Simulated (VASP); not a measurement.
# ZrZn (Pm-3m) in VASP: further runs

The runs below take ZrZn through single point, with PBEsol.

Program: VASP 6.6.1. These are calculated values, not measurements. Logs are shortened: lines on timing, memory, paths and dates and some standing lists are left out, and cuts for length are marked.

### 1 The cell of the first run

The structure is cubic, space group Pm-3m (No. 221). The conventional cell has a = 3.347 Å, b = 3.347 Å, c = 3.347 Å, α = 90.00°, β = 90.00°, γ = 90.00°. Zr (site symmetry m-3m) has 8 Zn at 2.90 Å and 6 Zr at 3.35 Å within 3.8 Å. Within 3.8 Å of Zn (site symmetry m-3m) lie 8 Zr at 2.90 Å and 6 Zn at 3.35 Å.

### 2 Single point, PBEsol

The input, INCAR:

```
SYSTEM = ZrZn
  PREC = Accurate
  ENCUT = 520
  EDIFF = 1E-7
  ISMEAR = -1
  SIGMA = 0.1
  LREAL = .FALSE.
  LASPH = .TRUE.
  NELM = 80
  ALGO = Normal
  ISIF = 2
  LWAVE = .FALSE.
  LCHARG = .FALSE.
  GGA = PS
  NBANDS = 19
```

The input, KPOINTS:

```
regular mesh
0
G
  7 7 7
  0 0 0
```

The input, POSCAR:

```
ZrZn
1.0
    3.3470831379      0.0000000000      0.0000000000
    0.0000000000      3.3470831379      0.0000000000
    0.0000000000      0.0000000000      3.3470831379
Zr Zn
1 1
Direct
    0.5000000000      0.5000000000      0.5000000000
    0.0000000000      0.0000000000      0.0000000000
```

Potentials or basis: VASP PAW PBE potentials, release 64 (Zr_sv, Zn).

Launch:

```bash
$ cat potpaw_PBE.64/Zr_sv/POTCAR potpaw_PBE.64/Zn/POTCAR > POTCAR
$ mpirun -np 1 vasp_std > vasp.out
```

OUTCAR:

```text
SYSTEM = ZrZn
   PREC = Accurate
   ENCUT = 520
   EDIFF = 1E-7
   ISMEAR = -1
   LREAL = .FALSE.
   LASPH = .TRUE.
   NELM = 80
   ISIF = 2
   GGA = PS

 ion  position               nearest neighbor table
   1  0.500  0.500  0.500-   2 2.90   2 2.90   2 2.90   2 2.90   2 2.90   2 2.90   2 2.90   2 2.90

   2  0.000  0.000  0.000-   1 2.90   1 2.90   1 2.90   1 2.90   1 2.90   1 2.90   1 2.90   1 2.90

  LATTYP: Found a simple cubic cell.
 ALAT       =     3.3470831379

  Lattice vectors:

 A1 = (   3.3470831379,   0.0000000000,   0.0000000000)
 A2 = (   0.0000000000,   3.3470831379,   0.0000000000)
 A3 = (   0.0000000000,   0.0000000000,   3.3470831379)

Analysis of symmetry for initial positions (statically):
=====================================================================
 Subroutine PRICEL returns:
 Original cell was already a primitive cell.

 Routine SETGRP: Setting up the symmetry group for a
 simple cubic supercell.

 Subroutine GETGRP returns: Found 48 space group operations
 (whereof 48 operations were pure point group operations)
 out of a pool of 48 trial point group operations.

The static configuration has the point symmetry O_h .

Analysis of symmetry for dynamics (positions and initial velocities):
=====================================================================
 Subroutine PRICEL returns:
 Original cell was already a primitive cell.

 Routine SETGRP: Setting up the symmetry group for a
 simple cubic supercell.

 Subroutine GETGRP returns: Found 48 space group operations
 (whereof 48 operations were pure point group operations)
 out of a pool of 48 trial point group operations.

The dynamic configuration has the point symmetry O_h .

 Subroutine INISYM returns: Found 48 space group operations
 (whereof 48 operations are pure point group operations),
 and found     1 'primitive' translations

----------------------------------------------------------------------------------------

                                     Primitive cell

  volume of cell :      37.4973

  direct lattice vectors                    reciprocal lattice vectors
     3.347083138  0.000000000  0.000000000     0.298767601  0.000000000  0.000000000
     0.000000000  3.347083138  0.000000000     0.000000000  0.298767601  0.000000000
     0.000000000  0.000000000  3.347083138     0.000000000  0.000000000  0.298767601

  length of vectors
     3.347083138  3.347083138  3.347083138     0.298767601  0.298767601  0.298767601
[... 72 lines left out ...]
   LSORBIT =      F    spin-orbit coupling
   LASPH  =      T    aspherical Exc in radial PAW
   ENCUT  =  520.0 eV  38.22 Ry    6.18 a.u.   6.22  6.22  6.22*2*pi/ulx,y,z
   NELM   =     80;   NELMIN=  2; NELMDL= -5     # of ELM steps
   EDIFF  = 0.1E-06   stopping-criterion for ELM
   LREAL  =      F    real-space projection
   EDIFFG = 0.1E-05   stopping-criterion for IOM
   NSW    =      0    number of steps for IOM
   IBRION =     -1    ionic relax: 0-MD 1-quasi-New 2-CG
   NFREE  =      0    steps in history (QN), initial steepest desc. (CG)
   ISIF   =      2    stress and relaxation
   ISYM   =      2    0-nonsym 1-usesym 2-fastsym
   POTIM  = 0.5000    time-step for ionic-motion
   TEBEG  =    0.0;   TEEND  =   0.0 temperature during run
   PSTRESS=    0.0 pullay stress
   NELECT =      24.0000    total number of electrons
   NUPDOWN=      -1.0000    fix difference up-down
   EMIN   =  10.00;   EMAX   =-10.00  energy-range for DOS
   EFERMI =   0.00;   METHOD = LEGACY
   ISMEAR =    -1;   SIGMA  =   0.10  broadening in eV -4-tet -1-fermi 0-gaus
   EFERMI_NEDOS =   21; number of points for ismear=-14 and -15
   IALGO  =     38    algorithm
   IMIX   =      4    mixing-type and parameters
     AMIX     =   0.40;   BMIX     =  1.00
     AMIX_MAG =   1.60;   BMIX_MAG =  1.00
  volume/ion in A,a.u.               =      18.75       126.52
  Fermi-wavevector in a.u.,A,eV,Ry     =   1.410843  2.666107 27.082104  1.990478
  Thomas-Fermi vector in A             =   2.532756
   LORBIT       =      0    0 simple, 1 ext, 2 COOP (PROOUT), +10 PAW based schemes
   GGA     = PS    functional components
   LHFCALC =     F    Hartree Fock is set to
   AEXX    =    0.0000 exact exchange contribution
   IVDW    =     0    specifies the selected vdW correction
   LEPSILON=     F    determine dielectric tensor
   LRPA    =     F    only Hartree local field effects (RPA)
 non-spin polarized calculation
  energy-cutoff  :      520.00
  volume of cell :       37.50
 maximum number of plane-waves:      1021
 NGX is ok and might be reduce to    28
   NGX = 13   NGY = 13   NGZ = 13

 number of electron      23.9999988 magnetization

 Free energy of the ion-electron system (eV)
  ---------------------------------------------------
  ext. energy  EPLUGINS =         0.00000000
  ---------------------------------------------------
  free energy    TOTEN  =       -11.25152122 eV

  energy without entropy =      -11.22420162  energy(sigma->0) =      -11.23786142

 E-fermi :   6.5898     XC(G=0): -11.5402

 val. band max:        6.4380098025   @ k =   0.4286   0.2857   0.0000
 cond. band min:       6.7368184423   @ k =   0.4286   0.1429   0.1429
 fundamental gap:      0.2988086398
 Fermi energy:         6.5897557852

 k-point     1 :       0.0000    0.0000    0.0000
  band No.  band energies     occupation
      1     -42.2725      2.00000
      2     -20.1608      2.00000
      3     -20.1608      2.00000
      4     -20.1608      2.00000
      5      -1.2756      2.00000
      6      -0.6939      2.00000
[... 417 lines left out ...]
      6      -0.5187      2.00000
[... 11 lines left out ...]
     18      13.2298      0.00000
     19      16.7125      0.00000

------------------------ aborting loop because EDIFF is reached ----------------------------------------

  FORCE on cell =-STRESS in cart. coord.  units (eV):
  Direction    XX          YY          ZZ          XY          YZ          ZX
  --------------------------------------------------------------------------------------
  -------------------------------------------------------------------------------------
  Total       -1.1861701     -1.1861701     -1.1861701     -0.0000000     -0.0000000     -0.0000000
  in kB      -50.6825023    -50.6825023    -50.6825023     -0.0000000     -0.0000000     -0.0000000
  external PRESSURE =     -50.6825023 kB  Pullay stress =       0.0000000 kB

 VOLUME and BASIS-vectors are now :
 -----------------------------------------------------------------------------
  energy-cutoff  :      520.00
  volume of cell :       37.50
      direct lattice vectors                 reciprocal lattice vectors
     3.347083138  0.000000000  0.000000000     0.298767601  0.000000000  0.000000000
     0.000000000  3.347083138  0.000000000     0.000000000  0.298767601  0.000000000
     0.000000000  0.000000000  3.347083138     0.000000000  0.000000000  0.298767601

 POSITION                                       TOTAL-FORCE (eV/Angst)
 -----------------------------------------------------------------------------------
      1.67354      1.67354      1.67354         0.000000      0.000000      0.000000
      0.00000      0.00000      0.00000         0.000000      0.000000      0.000000
 -----------------------------------------------------------------------------------
    total drift:                               -0.000000      0.000000      0.000000

  FREE ENERGIE OF THE ION-ELECTRON SYSTEM (eV)
  ---------------------------------------------------
  free  energy   TOTEN  =       -11.2515212195 eV

  energy  without entropy=      -11.2242016177  energy(sigma->0) =      -11.23786142
```

OSZICAR:

```text
N       E                     dE             d eps       ncg     rms          rms(c)
DAV:   1     0.185187438180E+03    0.18519E+03   -0.12818E+04   776   0.163E+03
DAV:   2     0.106356543918E+01   -0.18412E+03   -0.17952E+03   796   0.363E+02
DAV:   3    -0.114477309186E+02   -0.12511E+02   -0.12369E+02  1140   0.899E+01
DAV:   4    -0.119872095784E+02   -0.53948E+00   -0.53542E+00  1004   0.123E+01
DAV:   5    -0.119956593300E+02   -0.84498E-02   -0.84483E-02   921   0.162E+00    0.111E+01
DAV:   6    -0.113332073786E+02    0.66245E+00   -0.16643E+00   960   0.189E+01    0.454E+00
DAV:   7    -0.112600991399E+02    0.73108E-01   -0.36029E-01  1037   0.541E+00    0.108E+00
DAV:   8    -0.112532189834E+02    0.68802E-02   -0.34520E-02   908   0.250E+00    0.708E-01
DAV:   9    -0.112516219540E+02    0.15970E-02   -0.86966E-03   900   0.941E-01    0.673E-02
DAV:  10    -0.112515132627E+02    0.10869E-03   -0.63003E-04   888   0.211E-01    0.422E-02
DAV:  11    -0.112515209298E+02   -0.76671E-05   -0.29014E-05  1102   0.622E-02    0.928E-03
DAV:  12    -0.112515212246E+02   -0.29478E-06   -0.20440E-06   922   0.194E-02    0.154E-03
DAV:  13    -0.112515212195E+02    0.51014E-08   -0.71341E-08   536   0.292E-03
   1 F= -.11251521E+02 E0= -.11237861E+02  d E =-.273196E-01
```

stdout:

```text
POSCAR found type information on POSCAR ZrZn
 POSCAR found :  2 types and       2 ions
 scaLAPACK will be used
 -----------------------------------------------------------------------------
|                                                                             |
|                                                                             |
|     You enforced a specific xc type in the INCAR file but a different       |
|     I HOPE YOU KNOW WHAT YOU ARE DOING!                                     |
|                                                                             |
 -----------------------------------------------------------------------------

 LDA part: xc-table for (Slater+PW92), standard interpolation
 POSCAR, INCAR and KPOINTS ok, starting setup
 FFT: planning ... GRIDC
 FFT: planning ... GRID_SOFT
 FFT: planning ... GRID
 WAVECAR not read
 entering main loop
```

It took 12 s on 1 thread of Intel Xeon Platinum 8375C at 2.90GHz (Ice Lake), shared host; peak memory 0.16 GiB.

Results:

- Free energy: -11.2515 eV
- Pressure: -5.1 GPa

Levels at points of the mesh, in eV from the Fermi level:
| k point | band 8 | band 9 | band 10 | band 11 | band 12 | band 13 | band 14 | band 15 | band 16 | band 17 |
| --- | --- | --- | --- | --- | --- | --- | --- | --- | --- | --- |
| (0.00, 0.00, 0.00) | -6.96 | -6.96 | -6.96 | -0.90 | -0.90 | 3.37 | 3.37 | 3.37 | 5.38 | 5.38 |

Caveat: the pressure is far from zero, so the cell isn’t at rest at this level; the potentials were made for another functional, which shifts forces and pressure.

[end of part 1 of 2]
